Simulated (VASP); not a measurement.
# GaIr (Fm-3m) in VASP: single point with PBEsol

Aim: the single point of GaIr with PBEsol.

Everything below comes from runs of VASP 6.6.1. Logs are shortened: lines on timing, memory, paths and dates and some standing lists are left out, and cuts for length are marked.

**1. The cell of the first run**

It takes space group Fm-3m (No. 225, cubic). Conventional cell: a = 4.769 Å, b = 4.769 Å, c = 4.769 Å, α = 90.00°, β = 90.00°, γ = 90.00°. Within 3.1 Å of Ga (site symmetry m-3m) lie 6 Ir at 2.38 Å. Within 3.1 Å of Ir (site symmetry m-3m) lie 6 Ga at 2.38 Å.

**2. Single point, PBEsol**

INCAR reads:

```
PREC = Accurate ; ENCUT = 520
EDIFF = 1E-6 ; ISMEAR = 0
SIGMA = 0.15 ; LREAL = False
LASPH = True ; NELM = 100
ALGO = Fast ; ISIF = 2
LWAVE = False ; LCHARG = True
GGA = PS ; LELF = True
LVHAR = True ; NBANDS = 18
```

KPOINTS reads:

```
regular mesh
0
Gamma
  18 18 18
```

POSCAR reads:

```
GaIr
1.0
    3.1790351734      0.7947587934      0.7947587934
    0.7947587934      3.1790351734      0.7947587934
    0.7947587934      0.7947587934      3.1790351734
Ga Ir
1 1
Direct
    0.0000000000      0.0000000000      0.0000000000
    0.5000000000      0.5000000000      0.5000000000
```

Potentials or basis: VASP PAW PBE potentials, release 64 (Ga_d, Ir).

Run with:

```
> cat potpaw_PBE.64/Ga_d/POTCAR potpaw_PBE.64/Ir/POTCAR > POTCAR
> mpirun -np 1 vasp_std > vasp.out
```

OUTCAR:

```text
PREC = Accurate
   ENCUT = 520
   EDIFF = 1E-6
   ISMEAR = 0
   LREAL = False
   LASPH = True
   NELM = 100
   ISIF = 2
   GGA = PS

 ion  position               nearest neighbor table
   1  0.000  0.000  0.000-   2 2.38   2 2.38   2 2.38   2 2.38   2 2.38   2 2.38
   2  0.500  0.500  0.500-   1 2.38   1 2.38   1 2.38   1 2.38   1 2.38   1 2.38

  LATTYP: Found a face centered cubic cell.
 ALAT       =     4.7685527601

  Lattice vectors:

 A1 = (   3.1790351734,   0.7947587934,   0.7947587934)
 A2 = (   0.7947587934,   3.1790351734,   0.7947587934)
 A3 = (   0.7947587934,   0.7947587934,   3.1790351734)

Analysis of symmetry for initial positions (statically):
=====================================================================
 Subroutine PRICEL returns:
 Original cell was already a primitive cell.

 Routine SETGRP: Setting up the symmetry group for a
 face centered cubic supercell.

 Subroutine GETGRP returns: Found 48 space group operations
 (whereof 48 operations were pure point group operations)
 out of a pool of 48 trial point group operations.

The static configuration has the point symmetry O_h .

Analysis of symmetry for dynamics (positions and initial velocities):
=====================================================================
 Subroutine PRICEL returns:
 Original cell was already a primitive cell.

 Routine SETGRP: Setting up the symmetry group for a
 face centered cubic supercell.

 Subroutine GETGRP returns: Found 48 space group operations
 (whereof 48 operations were pure point group operations)
 out of a pool of 48 trial point group operations.

The dynamic configuration has the point symmetry O_h .

 Subroutine INISYM returns: Found 48 space group operations
 (whereof 48 operations are pure point group operations),
 and found     1 'primitive' translations

----------------------------------------------------------------------------------------

                                     Primitive cell

  volume of cell :      27.1081

  direct lattice vectors                    reciprocal lattice vectors
     3.179035173  0.794758793  0.794758793     0.349512053 -0.069902411 -0.069902411
     0.794758793  3.179035173  0.794758793    -0.069902411  0.349512053 -0.069902411
     0.794758793  0.794758793  3.179035173    -0.069902411 -0.069902411  0.349512053

  length of vectors
     3.371875993  3.371875993  3.371875993     0.363223581  0.363223581  0.363223581

  position of ions in fractional coordinates (direct lattice)
     0.000000000  0.000000000  0.000000000
     0.500000000  0.500000000  0.500000000

  ion indices of the primitive-cell ions
   primitive index   ion index
                 1           1
                 2           2

----------------------------------------------------------------------------------------

 KPOINTS: regular mesh

Automatic generation of k-mesh.
 Grid dimensions read from file:
 generate k-points for:   18   18   18

 Generating k-lattice:

  Cartesian coordinates                     Fractional coordinates (reciprocal lattice)
     0.019417336 -0.003883467 -0.003883467     0.055555556 -0.000000000 -0.000000000
    -0.003883467  0.019417336 -0.003883467    -0.000000000  0.055555556 -0.000000000
    -0.003883467 -0.003883467  0.019417336    -0.000000000 -0.000000000  0.055555556

  Length of vectors
     0.020179088  0.020179088  0.020179088

  Shift w.r.t. Gamma in fractional coordinates (k-lattice)
     0.000000000  0.000000000  0.000000000

 Subroutine IBZKPT returns following result:
 ===========================================

 Found    195 irreducible k-points:

 Following reciprocal coordinates:
            Coordinates               Weight
  0.000000  0.000000  0.000000      1.000000
  0.055556  0.000000  0.000000      8.000000
  0.111111  0.000000  0.000000      8.000000
  0.166667 -0.000000  0.000000      8.000000
  0.222222  0.000000  0.000000      8.000000
  0.277778 -0.000000 -0.000000      8.000000
[... 16 lines left out ...]
 -0.277778  0.055556  0.000000     24.000000
 -0.222222  0.055556  0.000000     24.000000
 [... further k-points ...]
   k-points           NKPTS =    195   k-points in BZ     NKDIM =    195   number of bands    NBANDS=     18
   number of dos      NEDOS =    301   number of ions     NIONS =      2
   total plane-waves  NPLWV =  21952
   dimension x,y,z NGX =    28 NGY =   28 NGZ =   28
   dimension x,y,z NGXF=    56 NGYF=   56 NGZF=   56
   ions per type =               1   1
   NGX,Y,Z   is equivalent  to a cutoff of  13.81, 13.81, 13.81 a.u.
   NGXF,Y,Z  is equivalent  to a cutoff of  27.61, 27.61, 27.61 a.u.
 SYSTEM =  unknown system
   PREC   = accura    normal or accurate (medium, high low for compatibility)
   ISTART =      0    job   : 0-new  1-cont  2-samecut
   ICHARG =      2    charge: 1-file 2-atom 10-const
   ISPIN  =      1    spin polarized calculation?
   LNONCOLLINEAR =      F non collinear calculations
   LSORBIT =      F    spin-orbit coupling
   LASPH  =      T    aspherical Exc in radial PAW
   ENCUT  =  520.0 eV  38.22 Ry    6.18 a.u.   6.27  6.27  6.27*2*pi/ulx,y,z
   NELM   =    100;   NELMIN=  2; NELMDL= -5     # of ELM steps
   EDIFF  = 0.1E-05   stopping-criterion for ELM
   LREAL  =      F    real-space projection
   EDIFFG = 0.1E-04   stopping-criterion for IOM
   NSW    =      0    number of steps for IOM
   IBRION =     -1    ionic relax: 0-MD 1-quasi-New 2-CG
   NFREE  =      0    steps in history (QN), initial steepest desc. (CG)
   ISIF   =      2    stress and relaxation
   ISYM   =      2    0-nonsym 1-usesym 2-fastsym
   POTIM  = 0.5000    time-step for ionic-motion
   TEBEG  =    0.0;   TEEND  =   0.0 temperature during run
   PSTRESS=    0.0 pullay stress
   NELECT =      22.0000    total number of electrons
   NUPDOWN=      -1.0000    fix difference up-down
   EMIN   =  10.00;   EMAX   =-10.00  energy-range for DOS
   EFERMI =   0.00;   METHOD = LEGACY
   ISMEAR =     0;   SIGMA  =   0.15  broadening in eV -4-tet -1-fermi 0-gaus
   EFERMI_NEDOS =   21; number of points for ismear=-14 and -15
   IALGO  =     68    algorithm
   IMIX   =      4    mixing-type and parameters
     AMIX     =   0.40;   BMIX     =  1.00
     AMIX_MAG =   1.60;   BMIX_MAG =  1.00
  volume/ion in A,a.u.               =      13.55        91.47
  Fermi-wavevector in a.u.,A,eV,Ry     =   1.527035  2.885679 31.726574  2.331837
  Thomas-Fermi vector in A             =   2.634987
   LORBIT       =      0    0 simple, 1 ext, 2 COOP (PROOUT), +10 PAW based schemes
   GGA     = PS    functional components
   LHFCALC =     F    Hartree Fock is set to
   AEXX    =    0.0000 exact exchange contribution
   IVDW    =     0    specifies the selected vdW correction
   LEPSILON=     F    determine dielectric tensor
   LRPA    =     F    only Hartree local field effects (RPA)
 non-spin polarized calculation
 RMM-DIIS sequential band-by-band and
 Gauss-broadening in eV      SIGMA  =   0.15
  energy-cutoff  :      520.00
  volume of cell :       27.11
 maximum number of plane-waves:       745
 NGX is ok and might be reduce to    28
   NGX = 13   NGY = 13   NGZ = 13

 number of electron      22.0000004 magnetization

 Free energy of the ion-electron system (eV)
  ---------------------------------------------------
  ext. energy  EPLUGINS =         0.00000000
  ---------------------------------------------------
  free energy    TOTEN  =       -12.32406164 eV

  energy without entropy =      -12.31208499  energy(sigma->0) =      -12.31807332

 E-fermi :   9.1978     XC(G=0): -13.5424

 val. band max:        9.1795251291   @ k =  -0.3889   0.2222   0.1111
 cond. band min:       9.2007247126   @ k =  -0.4444   0.3889   0.0000
 fundamental gap:      0.0211995835
 Fermi energy:         9.1977990013

 k-point     1 :       0.0000    0.0000    0.0000
  band No.  band energies     occupation
      1      -5.9601      2.00000
      2      -5.9601      2.00000
      3      -5.7589      2.00000
      4      -5.7589      2.00000
      5      -5.7589      2.00000
      6      -3.0841      2.00000
[... 10 lines left out ...]
     17      26.8944      0.00000
     18      27.0233      0.00000

 k-point     2 :       0.0556    0.0000    0.0000
  band No.  band energies     occupation
      1      -5.9533      2.00000
      2      -5.9533      2.00000
      3      -5.7574      2.00000
      4      -5.7547      2.00000
      5      -5.7547      2.00000
      6      -3.0091      2.00000
[... 10 lines left out ...]
     17      25.7258      0.00000
     18      26.2534      0.00000

 k-point     3 :       0.1111    0.0000    0.0000
  band No.  band energies     occupation
      1      -5.9338      2.00000
      2      -5.9338      2.00000
      3      -5.7528      2.00000
      4      -5.7422      2.00000
      5      -5.7422      2.00000
      6      -2.7853      2.00000
[... 10 lines left out ...]
     17      25.2769      0.00000
     18      25.3116      0.00000

 k-point     4 :       0.1667   -0.0000    0.0000
  band No.  band energies     occupation
      1      -5.9039      2.00000
      2      -5.9039      2.00000
      3      -5.7456      2.00000
      4      -5.7229      2.00000
      5      -5.7229      2.00000
      6      -2.4173      2.00000
[... 375 lines left out ...]
      4      -5.6402      2.00000
      5      -5.6304      2.00000
      6      -0.2350      2.00000
[... 10 lines left out ...]
     17      21.7867      0.00000
     18      24.9800      0.00000

 k-point    23 :      -0.2778    0.0556    0.0000
  band No.  band energies     occupation
      1      -5.8355      2.00000
      2      -5.7961      2.00000
      3      -5.7245      2.00000
      4      -5.6676      2.00000
      5      -5.6525      2.00000
      6      -0.9913      2.00000
[... 10 lines left out ...]
     17      21.8670      0.00000
     18      24.4379      0.00000

 k-point    24 :      -0.2222    0.0556    0.0000
  band No.  band energies     occupation
      1      -5.8720      2.00000
      2      -5.8332      2.00000
      3      -5.7360      2.00000
      4      -5.6949      2.00000
      5      -5.6770      2.00000
      6      -1.6532      2.00000
[... 10 lines left out ...]
     17      22.6884      0.00000
     18      24.2416      0.00000

 [... further k-points ...]

------------------------ aborting loop because EDIFF is reached ----------------------------------------

  FORCE on cell =-STRESS in cart. coord.  units (eV):
  Direction    XX          YY          ZZ          XY          YZ          ZX
  --------------------------------------------------------------------------------------
  -------------------------------------------------------------------------------------
  Total        6.5146272      6.5146272      6.5146272      0.0000000      0.0000000      0.0000000
  in kB      385.0351369    385.0351369    385.0351369      0.0000000      0.0000000      0.0000000
  external PRESSURE =     385.0351369 kB  Pullay stress =       0.0000000 kB

 VOLUME and BASIS-vectors are now :
 -----------------------------------------------------------------------------
  energy-cutoff  :      520.00
  volume of cell :       27.11
      direct lattice vectors                 reciprocal lattice vectors
     3.179035173  0.794758793  0.794758793     0.349512053 -0.069902411 -0.069902411
     0.794758793  3.179035173  0.794758793    -0.069902411  0.349512053 -0.069902411
     0.794758793  0.794758793  3.179035173    -0.069902411 -0.069902411  0.349512053

 POSITION                                       TOTAL-FORCE (eV/Angst)
 -----------------------------------------------------------------------------------
      0.00000      0.00000      0.00000         0.000000      0.000000     -0.000000
      2.38428      2.38428      2.38428        -0.000000     -0.000000      0.000000
 -----------------------------------------------------------------------------------
    total drift:                                0.000000      0.000000      0.000000

  FREE ENERGIE OF THE ION-ELECTRON SYSTEM (eV)
  ---------------------------------------------------
  free  energy   TOTEN  =       -12.3240616430 eV

  energy  without entropy=      -12.3120849882  energy(sigma->0) =      -12.31807332
```

Wall time 93 s (1 thread of Intel Xeon Platinum 8488C (Sapphire Rapids), shared host); peak memory 0.24 GiB.

Results:

```
Free energy            : -12.3241 eV
Pressure               : 38.5 GPa
Band gap on the k mesh : zero (bands 11 and 12 overlap by 0.70 eV)
```

Caveat: the cell stands under pressure; the PAW data sets were made with another functional, which shifts forces and pressure a little; spin-orbit coupling is left out, which moves the levels of the heavy elements.

The gap in the log of VASP goes by the Fermi energy; the results here count the filled bands.